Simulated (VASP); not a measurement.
Set up this calculation in VASP 6.6.1, as the native input.

```
Task                   : single point
Functional             : PBEsol
Potentials or basis    : VASP PAW PBE potentials, release 64 (Ca_sv, Mg)
Cutoff                 : 520 eV
k mesh                 : 6 × 6 × 7
Occupations            : methfessel-paxton, width 0.02 eV
Spin                   : no spin polarisation
Dipole correction      : no
Further INCAR settings : ALGO = Normal; EDIFF = 1e-06; NBANDS = 13
```

The structure of CaMg lies in POSCAR:

```
CaMg
1.0
    3.9807664603      0.0000000000      0.0000000000
    0.0000000000      3.9807664603      0.0000000000
    0.0000000000      0.0000000000      3.8258649763
Ca Mg
1 1
Direct
    0.0000000000      0.0000000000      0.5000000000
    0.5000000000      0.5000000000      0.0000000000
```

These files were run (other wordings do the same):

INCAR

```
SYSTEM = CaMg
PREC = Accurate
ENCUT = 520
EDIFF = 1E-6
ISMEAR = 1
SIGMA = 0.02
LREAL = .FALSE.
LASPH = .TRUE.
NELM = 80
ALGO = Normal
ISIF = 2
LWAVE = .FALSE.
LCHARG = .FALSE.
GGA = PS
NBANDS = 13
```

KPOINTS

```
Automatic mesh
0
G
  6 6 7
  0 0 0
```

Potentials or basis: VASP PAW PBE potentials, release 64 (Ca_sv, Mg).

The run is started by

```console
$ cat potpaw_PBE.64/Ca_sv/POTCAR potpaw_PBE.64/Mg/POTCAR > POTCAR
$ mpirun -np 1 vasp_std > vasp.out
```

It gave:

* Pressure: 0.0 GPa
* Band gap on the k mesh: zero (band 6 reaches 3.19 eV, above the bottom of band 7 at 1.83 eV)

Caveat: the PAW data sets were made with another functional, which shifts forces and pressure a little.

It took 27 s on 1 thread of AMD EPYC 7R43 64-Core Processor (Zen 3), on a shared host, peak memory 0.14 GiB.
